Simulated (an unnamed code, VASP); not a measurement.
**B27P27H (start site: H_i (antibonding, by P)) in two plane-wave programs**

Wanted: the spread between two codes on one cell, functional and k mesh. The cell is taken from a series of runs on this material, whose earlier steps may have relaxed, scaled, displaced or heated it; both programs get it as it stands.

Calculated with the unnamed code; plane waves, with VASP 6.6.1 beside it; r2SCAN.

## 1. Set-up

The cell holds 55 atoms: 27 B, 27 P and 1 H. Cell: a = 9.912 Å, b = 9.912 Å, c = 9.912 Å, α = 60.0°, β = 60.0°, γ = 60.0°. It derives from BP (BP (F-43m)). Nearest the centre at fractional (0.189, 0.523, 0.523): H55 at 1.33 Å, P32 at 1.62 Å, B9 at 2.12 Å, B15 at 2.14 Å, P50 at 2.27 Å, P29 at 2.28 Å, P31 at 2.34 Å, B17 at 2.35 Å.

Coordinates:

```xyz
55
Lattice="0.0000 7.0087 7.0087 7.0087 0.0000 7.0087 7.0087 7.0087 0.0000" Properties=species:S:1:pos:R:3 pbc="T T T"
B     7.0025    7.0124   13.9964
B     9.3322    9.3518   13.9849
B    11.6805   11.6896   13.9936
B     2.3391    7.0222    9.3025
B     4.6729    9.3565    9.3181
B     7.0062   11.6899    9.3193
B     4.6842    7.0185   11.6523
B     7.0095    9.3496   11.6709
B     9.3897   11.6951   11.6100
B    13.9941    9.3351    9.3384
B     9.3321    4.6867    9.3265
B    11.6700    7.0091    9.3321
B     2.3352    2.3590    4.6436
B     4.6657    4.6847    4.6620
B     7.0111    7.0653    4.6014
B    11.6478    9.3228    7.0112
B     6.7789    4.4543    7.2121
B     9.3729    7.0488    6.9938
B     7.0030    4.6779   11.6616
B     9.3382    7.0134   11.6622
B    11.6707    9.3464   11.6634
B     2.3288    4.6774    6.9877
B     4.6678    7.0075    6.9764
B     7.0057    9.3559    6.9853
B    11.6601   11.6688    9.3388
B     7.0115    7.0074    9.3268
B     9.3336    9.3454    9.3328
P     3.5060    3.5184    3.4765
P     5.8439    5.8406    3.4822
P     8.1872    8.2089    3.4544
P     5.7790    3.4538    5.8288
P     8.3781    6.0534    5.6111
P    10.5221    8.1969    5.8000
P     8.1680    3.4681    8.1970
P    10.5101    5.8393    8.1517
P    12.8369    8.1649    8.1622
P     3.4947    5.8450    5.8204
P     5.8433    8.1866    5.8215
P     8.1718   10.5224    5.8177
P     5.7927    5.8432    8.1977
P     8.1641    8.1859    8.1523
P    10.4899   10.5117    8.1623
P     8.1702    5.8454   10.4966
P    10.5032    8.1783   10.4967
P    12.8388   10.5135   10.5044
P     3.5072    8.1912    8.1431
P     5.8380   10.5224    8.1526
P     8.1723   12.8562    8.1505
P     5.8430    8.1898   10.4856
P     8.1653   10.5277   10.4914
P    10.5340   12.8709   10.4633
P     8.1696    8.1785   12.8292
P    10.5107   10.5276   12.8302
P    12.8472   12.8558   12.8264
H     7.4600    5.1457    6.3044
```

## 2. The unnamed code: single point, r2SCAN

The unnamed code runs on its PAW soft_1 files.

With cell and atoms fixed, the geometry can't cause a difference; cores, projectors, grids and the points listed under the comparison can.

input.yaml

```yaml
crystal:
  checkpoint: "../qp1.relax.run"
  host: checkpoint
basis:
  ecutwfc: 500
  xc_grid: 2
hamiltonian:
  xc: r2scan
  pseudopotentials: { kind: paw, paw: { folder: soft_1 } }
kpoints:
  mp_grid: { grid: [2, 2, 2], shift: [0.5, 0.5, 0.5] }
scf:
  occupations: { method: fixed }
  max_iter: 80
output:
  forces: true
  eigenvalues: true
  charged_corrections: { defect_position: [0.189277, 0.522611, 0.522611] }
checkpoint:
  read: "../qp1.relax.run"
  write: "../qp1.point_neutral.run"
  compress: false
  write_wavefunctions: false
  write_every: 100000
magnetization:
  spin_polarized: true
  initial_magnetization: 1
  spin_locking: { lock_magnetization: hard }
```

The run is started by

```sh
$ dft run input.yaml --threads 4 --pin off --max-ram 7536MiB --backend cpu --events-out ev --progress --plain --runs-dir out
```

Numbers of over 12 decimals in the logs are rounded to 6 here.

The program printed:

```text
Warning: This run holds its total moment fixed (magnetization.spin_locking.lock_magnetization: hard) and mixes its density by anderson or broyden (scf.mixing.algorithm, typed or taken by auto). Slabs with a fixed moment have converged under broyden above another state at the same moment, at the default mixing steps and at smaller ones, and under scf.lower_state_search: standard, light or off a state that such a mixer [...]
checkpoint.read: the saved state was converged at a total charge of 1 e, and this run's is 0 e: a saved density that it takes is scaled to its electron count
crystal.checkpoint: the structure is that of <dir>, a `relax` run, at its step 12: its result, under r2scan at a charge of 1 e; 55 atoms read, 0 with a starting moment; this deck's charge is 0 e; crystal.structure_sha256 for this input is
Engine: dft, x86_64-unknown-linux-gnu
Pseudopotentials: kind: paw
Pseudopotential: B, paw, valence charge 3, recommended cutoff 500 eV (meta_gga), soft_1/B.paw
Pseudopotential: P, paw, valence charge 5, recommended cutoff 500 eV (meta_gga), soft_1/P.paw
Pseudopotential: H, paw, valence charge 1, recommended cutoff 500 eV (meta_gga), soft_1/H.paw
Functional definition: r2SCAN
  parameter k0 = 0.174
  parameter k1 = 0.065
  parameter a1 = 4.9479
  exchange = r2scan_x(k0 = k0, k1 = k1, a1 = a1)
  correlation = r2scan_c
Crystal: 55 atoms, lattice volume = 688.559 Å³
Basis set: ecut = 500 eV, 17477 PW (Γ), exchange–correlation on 150×150×150 points (8 copies of the dense FFT grid, shifted against one another)
Bands: 164, of which v1, the nominal top of the filled ones, is band 109 counted from 1 (108 counted from 0)
Symmetry: 1 space group operations
Space group: P1 (ITA 1), of the structure as read, at distance tolerance 8.8e-5 Å
Magnetic group: BNS 1.1 (UNI 1), of the structure as read, at distance tolerance 8.8e-5 Å
k-points: 4 of 8 (time reversal used)
Non-local potential: B, projectors of the file, l = 0: 2, l = 1: 2, l = 2: 1
Non-local potential: P, projectors of the file, l = 0: 2, l = 1: 2, l = 2: 1
Non-local potential: H, projectors of the file, l = 0: 2, l = 1: 1
PAW form: soft (Blöchl's): semilocal exchange-correlation on the pseudo side does not see the compensation charge
PAW frozen core: B, regenerated for the run's functional (the file was generated under x = pbe(κ = 0.804, μ = 0.219515), c = pbe(β = 0.066725))
PAW frozen core: P, regenerated for the run's functional (the file was generated under x = pbe(κ = 0.804, μ = 0.219515), c = pbe(β = 0.066725))
PAW one-centre angular grid: B, 302 points (default); XC on 223 of its mesh's 2233 points in the sphere
PAW one-centre angular grid: P, 302 points (default); XC on 160 Gauss nodes
PAW one-centre angular grid: H, 302 points (default); XC on 160 Gauss nodes
Initial density: read from a saved state, or passed on in memory by an earlier SCF of this step, an earlier step, the calling program or the single point that the run made first
Starting moments: Σ|m| = 1 μB on 55 of 55 sites; this step starts from the density that it was given
Initial wavefunctions: those read from a saved state, or passed on in memory by an earlier step or the calling program
Functional: x = r2scan, c = r2scan; τ floored in thin density (d = 2e-4 eV/Å³)
iter 1 solved again at ethr=4.02e-4 eV; its pass at ethr=3.10e-3 eV (dr2=8.72e-1 eV) is discarded
SCF iter   1: F=—  HF=-24761.749120 eV  |F-HF|=—  |Δ(HF+E_count)|=         —  Δρ=5.98e-3 (↑5.98e-3 ↓1.06e-3)  dr2=8.73e-1  dr2_τ=4.52e-3  dr2_m=5.93e-2  M=1.000 μB ∫|m|=1.000 μB  β_m=0.30  ethr=4.02e-4  ⟨swp⟩=1.0  Hψ=3672  notcnv=0  defer=8
preconditioner: auto → Resta (q_TF=auto, 2.251 Å⁻¹)  ε∞=4.6  [insulator: Δε(μ)=0.426 eV  Ē_g=10.952 eV  n_scr=136 (ndim 8)  ℏωp=20.8 eV  f_vac=0.000  ε∞_Penn≈4.6]
spin=Collinear: Resta preconditioning applied to the charge; magnetization (m = ρ↑ − ρ↓) channel mixes plain (no charge-response kernel on spin).
SCF iter   2: F=—  HF=-24761.698539 eV  |F-HF|=—  |Δ(HF+E_count)|=   5.06e-2  Δρ=4.19e-3 (↑4.19e-3 ↓9.10e-4)  dr2=3.24e-1  dr2_τ=3.36e-4  dr2_m=3.27e-2  M=1.000 μB ∫|m|=1.004 μB  β_m=0.75  ethr=4.02e-4  ⟨swp⟩=2.5  Hψ=1288  notcnv=0  defer=50  κ⁻¹=1.0e0(r=1)
SCF iter   3: F=—  HF=-24761.733621 eV  |F-HF|=—  |Δ(HF+E_count)|=   3.51e-2  Δρ=1.32e-3 (↑1.32e-3 ↓7.53e-4)  dr2=2.49e-2  dr2_τ=8.32e-5  dr2_m=2.57e-3  M=1.000 μB ∫|m|=1.081 μB  β_m=1.20  ethr=1.49e-4  ⟨swp⟩=4.1  Hψ=1790  notcnv=0  defer=62  κ⁻¹=2.0e-2(r=2)
[...]
atom   9  B     -0.00555266    -0.00058598     0.01044188
  atom  10  P      0.93204142     0.93595217    -0.94867811
  atom  11  B     -0.01027675    -0.00519779     0.01971480
  atom  12  P     -0.15387011    -0.14969847     0.42338933
  atom  13  B     -0.05561615     0.03854294    -0.01512589
  atom  14  P     -0.39086214     0.08330620    -0.10868804
  atom  15  B     -0.09556997     0.06545838    -0.03479815
  atom  16  P     -0.12734241     0.13685746     0.02752327
  atom  17  B     -0.00187376     0.25462413     0.02910216
  atom  18  P     -0.04234445     0.10357579     0.01684932
  atom  19  B      0.33487953     0.02566237    -0.00603129
  atom  20  P      0.04646883    -0.00014516    -0.01028801
  atom  21  B      0.05371873    -0.10572553    -0.05461936
  atom  22  P     -0.03801033    -0.12275290    -0.14128039
  atom  23  B      0.06493797    -0.11110272    -0.04365349
  atom  24  P      0.02734957    -0.00596910    -0.03687969
  atom  25  B      0.03298304    -0.05133216    -0.01730620
  atom  26  P      0.07699545    -0.39372361    -0.10951341
  atom  27  B      0.06906168    -0.09526492    -0.03489373
  atom  28  P      0.13249229    -0.13327150     0.02277432
  atom  29  B      0.25678924     0.00350160     0.01812319
  atom  30  P      0.09953896    -0.03789010     0.01812198
  atom  31  B      0.02576081     0.02287909    -0.41928424
  atom  32  P      0.00436472     0.00303726    -0.04900960
[...]
atom  48  P     -0.13765926    -0.36047382     0.13608000
  atom  49  B      0.02357458     0.33690552    -0.00533917
  atom  50  P      0.00610688     0.04603110    -0.01298504
  atom  51  B     -0.10591140     0.05449596    -0.05456112
  atom  52  P     -0.11356042    -0.04398495    -0.14559175
  atom  53  B     -0.10412335     0.06302178    -0.04865931
  atom  54  P     -0.00197356     0.02008580    -0.03785317
  atom  55  H     -0.60110538    -0.61399429     0.83487477
  max |Σ_I F_I| component: 5.76e-3 eV/Å
--- Band table (eV; the first three rows and the last of 8) ---
  k-point 0 ↑: bands = [... 105 lower, 7.0553, 7.7884, 7.7890, 8.8043, 9.9122, 9.9796, 10.0326, 10.2465, ... 51 higher]
  k-point 1 ↑: bands = [... 105 lower, 6.8953, 7.2741, 7.4710, 9.5075, 9.9009, 10.6056, 10.6958, 10.8174, ... 51 higher]
  k-point 2 ↑: bands = [... 105 lower, 6.8763, 7.2696, 7.4736, 9.1988, 10.0707, 10.5949, 10.7436, 10.7872, ... 51 higher]
  k-point 3 ↓: bands = [... 105 lower, 6.9001, 7.2918, 7.4885, 9.7674, 10.3338, 10.6511, 10.7602, 10.8072, ... 51 higher]
```

Run time: 46 s. Hardware: 4 threads of Intel Xeon 6975P-C (Granite Rapids), shared host; peak memory 3.4 GiB.

## 3. VASP: single point, r2SCAN

The same cell, functional and mesh now go to VASP, with its own data sets.

Lines of VASP's logs that name or quote its potential files are left out.

INCAR

```
SYSTEM = B27P27H
PREC = Accurate
ENCUT = 460
EDIFF = 1E-06
NELM = 200
ISMEAR = 0
SIGMA = 0.01
LREAL = Auto
ALGO = Normal
METAGGA = R2SCAN
LASPH = .TRUE.
NBANDS = 152
ISPIN = 2
MAGMOM = 0 0 0 0 0 0 0 0 -0.01 0.01 0 0 0 0 -0.01 0.01 0.07 -0 0 0 0 0 0 0 0.01 0 0 0 0 0.01 0 0.05 0.01 -0 0 0 0 0 0 -0 0 0 0 0 0 0 0 0 0 0 0.01 0 0 0 0.01
LORBIT = 11
LWAVE = .FALSE.
LCHARG = .FALSE.
ISIF = 2
ISYM = 0
NUPDOWN = 1
GGA_COMPAT = .FALSE.
LMIXTAU = .TRUE.
KPAR = 4
```

POSCAR

```
B27P27H
1.0
    0.0000000000      7.0086929125      7.0086929125
    7.0086929125      0.0000000000      7.0086929125
    7.0086929125      7.0086929125      0.0000000000
B P H
27 27 1
Direct
    0.9992128196      0.9977942876      0.0013220885
    0.9990797803      0.9962911226      0.3352305559
    0.9989541582      0.9976495694      0.6689168374
    0.9977364151      0.3295471288      0.0041970842
    0.9988851367      0.3306236241      0.3360989547
    0.9989702142      0.3307065727      0.6689391709
    0.9978069267      0.6647423202      0.0035967580
    0.9995433056      0.6656580155      0.3344630169
    0.9927223766      0.6637870191      0.6759319145
    0.3338270477      0.9985744629      0.9980984436
    0.3339519330      0.9967594326      0.3347488012
    0.3332416651      0.9982624223      0.6668136280
    0.3329690184      0.3295750361      0.0036092995
    0.3339412224      0.3312267482      0.3344750758
    0.3321256183      0.3244005617      0.6759449350
    0.3343138570      0.6660445168      0.9958637401
    0.3486757492      0.6803482785      0.2868618378
    0.3331306533      0.6647385516      0.6725923107
    0.6660637857      0.9978090843      0.0013799679
    0.6661268112      0.9978377423      0.3345383406
    0.6662551617      0.9978836697      0.6672921751
    0.6660588063      0.3309507411      0.0013178400
    0.6646082034      0.3307791734      0.3352179843
    0.6659962412      0.3306633591      0.6689065487
    0.6668537259      0.6656039941      0.9980570410
    0.6650792212      0.6656723651      0.3347326559
    0.6666493847      0.6649610081      0.6667511438
    0.2488991384      0.2471307075      0.2530989516
    0.2481868505      0.2486490953      0.5851529251
    0.2479856130      0.2448833879      0.9232631210
    0.2499458863      0.5817075076      0.2428382920
    0.2344442902      0.5661409857      0.6292520426
    0.2478902255      0.5796511708      0.9216396103
    0.2494802151      0.9200677070      0.2453426180
    0.2483273370      0.9147534942      0.5848257608
    0.2489888242      0.9155876995      0.9159755447
    0.5828939468      0.2475558657      0.2510643684
    0.5824800738      0.2481289671      0.5855867304
    0.5827224361      0.2473504294      0.9186082580
    0.5884279293      0.5812195028      0.2452759602
    0.5831424382      0.5800217703      0.5848262921
    0.5838492354      0.5807511160      0.9159540164
    0.5829723507      0.9146812281      0.2510459083
    0.5829692373      0.9146980634      0.5839035266
    0.5835003306      0.9152682445      0.9165695221
    0.9150889270      0.2467702857      0.2536377947
    0.9157868411      0.2474210583      0.5855465117
    0.9156030820      0.2473036359      0.9187223808
    0.9154627772      0.5806257785      0.2530559741
    0.9169900361      0.5799170738      0.5851023194
    0.9131701094      0.5797347048      0.9232521337
    0.9158674585      0.9145961825      0.2510381789
    0.9165102409      0.9141009384      0.5855621614
    0.9156430184      0.9144263805      0.9186155712
    0.2846514490      0.6148619613      0.4495308251
```

KPOINTS

```
Points of the shifted mesh
8
Reciprocal
 0.2500000000  0.2500000000  0.2500000000 1
 0.2500000000  0.2500000000  0.7500000000 1
 0.2500000000  0.7500000000  0.2500000000 1
 0.2500000000  0.7500000000  0.7500000000 1
 0.7500000000  0.2500000000  0.2500000000 1
 0.7500000000  0.2500000000  0.7500000000 1
 0.7500000000  0.7500000000  0.2500000000 1
 0.7500000000  0.7500000000  0.7500000000 1
```

The projector-augmented-wave data sets are B, P and H (PBE family, release 64).

The run is started by

```sh
$ mpirun -np 8 vasp_std
```

The program printed:

```text
[banner, memory and clock lines left out]
running    8 mpi-ranks, on    1 nodes
[...]
|                                                                             |
|           W    W    AA    RRRRR   N    N  II  N    N   GGGG   !!!           |
|           W    W   A  A   R    R  NN   N  II  NN   N  G    G  !!!           |
|           W    W  A    A  R    R  N N  N  II  N N  N  G       !!!           |
|           W WW W  AAAAAA  RRRRR   N  N N  II  N  N N  G  GGG   !            |
|           WW  WW  A    A  R   R   N   NN  II  N   NN  G    G                |
|           W    W  A    A  R    R  N    N  II  N    N   GGGG   !!!           |
|                                                                             |
|     For optimal performance we recommend to set                             |
|       NCORE = 2 up to number-of-cores-per-socket                            |
|     NCORE specifies how many cores store one orbital (NPAR=cpu/NCORE).      |
|     This setting can greatly improve the performance of VASP for DFT.       |
[...]
|                                                                             |
|     You enforced a specific xc type in the INCAR file but a different       |
|     [... a line on the potential file left out ...]
|     I HOPE YOU KNOW WHAT YOU ARE DOING!                                     |
|                                                                             |

 LDA part: xc-table for (None), standard interpolation
 POSCAR, INCAR and KPOINTS ok, starting setup
[...]
entering main loop
       N       E                     dE             d eps       ncg     rms          rms(c)
DAV:   1     0.490884644909E+03    0.49088E+03   -0.89748E+04  4864   0.118E+03
DAV:   2    -0.450567224563E+03   -0.94145E+03   -0.88958E+03  5896   0.210E+02
DAV:   3    -0.512408447403E+03   -0.61841E+02   -0.60866E+02  6072   0.507E+01
DAV:   4    -0.513803292633E+03   -0.13948E+01   -0.13847E+01  6168   0.802E+00
[...]
DAV:  18    -0.465943008840E+03   -0.17750E-05   -0.73200E-07  3240   0.232E-03    0.365E-03
DAV:  19    -0.465943010115E+03   -0.12754E-05   -0.33516E-07  3120   0.176E-03    0.170E-03
DAV:  20    -0.465943010735E+03   -0.62000E-06   -0.15773E-07  3032   0.130E-03
   1 F= -.46594301E+03 E0= -.46594301E+03  d E =-.765199E-47  mag=     1.0000
```

OUTCAR, selected parts (step 3):

```text
  FREE ENERGIE OF THE ION-ELECTRON SYSTEM (eV)
  ---------------------------------------------------
  free  energy   TOTEN  =      -465.9430107352 eV

  energy  without entropy=     -465.9430107352  energy(sigma->0) =     -465.94301074

 magnetization (x)
# of ion       s       p       d       tot
------------------------------------------
    1        0.000   0.001   0.000   0.001
    2        0.001   0.001   0.000   0.002
    3        0.001  -0.000   0.000   0.001
    4        0.001   0.001   0.000   0.002
    5        0.001   0.000   0.000   0.001
    6        0.001  -0.000   0.000   0.001
    7        0.001   0.001   0.000   0.002
    8        0.001   0.001   0.000   0.002
    9       -0.000  -0.009   0.000  -0.009
   10        0.005   0.008   0.000   0.013
   11        0.001   0.001   0.000   0.002
   12        0.001   0.001   0.000   0.001
   13        0.001   0.001   0.000   0.002
[...]
--------------------------------------------------
tot          0.094   0.380   0.000   0.474

[... 1 further part left out ...]
```

The run ends at a pressure of -11.56 GPa, with forces up to 1.6 eV/Å.

## 4. Side by side

Known differences besides the potentials themselves: VASP starts from the moments at which the unnamed code ended; VASP keeps PBE cores, the unnamed code makes them for the functional; fixed occupations in the unnamed code, narrow Gaussian smearing in VASP; the cutoff is 500 eV in the unnamed code and 460 eV in VASP (PREC = Accurate, projectors in real space); site moments are counted in spheres of each program's own size. Total energies have different zeros and are not compared.

Compared:

```csv
quantity,unnamed code,VASP,difference
"total moment, fixed by the input (μB)",1.00,1.00,0.00
moment on P32 (μB),0.05,0.19,-0.14
moment on B17 (μB),0.07,0.19,-0.12
```

Forces on 8 of the 55 atoms, those with the largest forces and the largest differences (eV/Å; atoms numbered as in POSCAR):

```csv
atom,"unnamed code x, y, z","VASP x, y, z"
B16,"0.026, 0.023, -0.419","0.024, 0.022, -0.427"
B17,"-0.063, -0.055, -0.190","-0.090, -0.083, -0.161"
P31,"0.033, 0.043, 0.487","0.038, 0.054, 0.505"
P32,"0.932, 0.936, -0.949","0.923, 0.935, -0.945"
P33,"-0.154, -0.150, 0.423","-0.158, -0.144, 0.436"
P34,"-0.391, 0.083, -0.109","-0.403, 0.088, -0.114"
P40,"0.077, -0.394, -0.110","0.085, -0.410, -0.113"
H55,"-0.601, -0.614, 0.835","-0.569, -0.582, 0.806"
```

The forces differ by 6.8 meV/Å r.m.s., which is 3.5 % of the r.m.s. force of 0.195 eV/Å (both taken over all components). The total moments and the pattern agree; the site moments differ because the programs count them in spheres of different size.

## 5. Summary of results

```json
{
 "r.m.s. force difference (single point, r2SCAN)": "6.8 meV/Å"
}
```

What this shows: The r.m.s. force difference is 6.8 meV/Å (single point, r2SCAN), within the 12 meV/Å picked in this series as the mark of a large difference. Such differences can come from data sets, numerical settings and the points named under the comparisons, not from the functional's error against experiment.

[Lines on the potential files, build, host, timing and source positions are cut from VASP's logs without a mark.]

[Logs are printed without paths, hosts, clocks, repeated set-up lines and the standing remarks that a program may print on its own settings, such as how far it seeks lower states.]

[Hosts, paths, dates, database ids (printed as entryN), source tags and the programs' standing remarks are cut or masked in the printed files.]

[VASP runs that did not converge can be left out without a line of their own.]
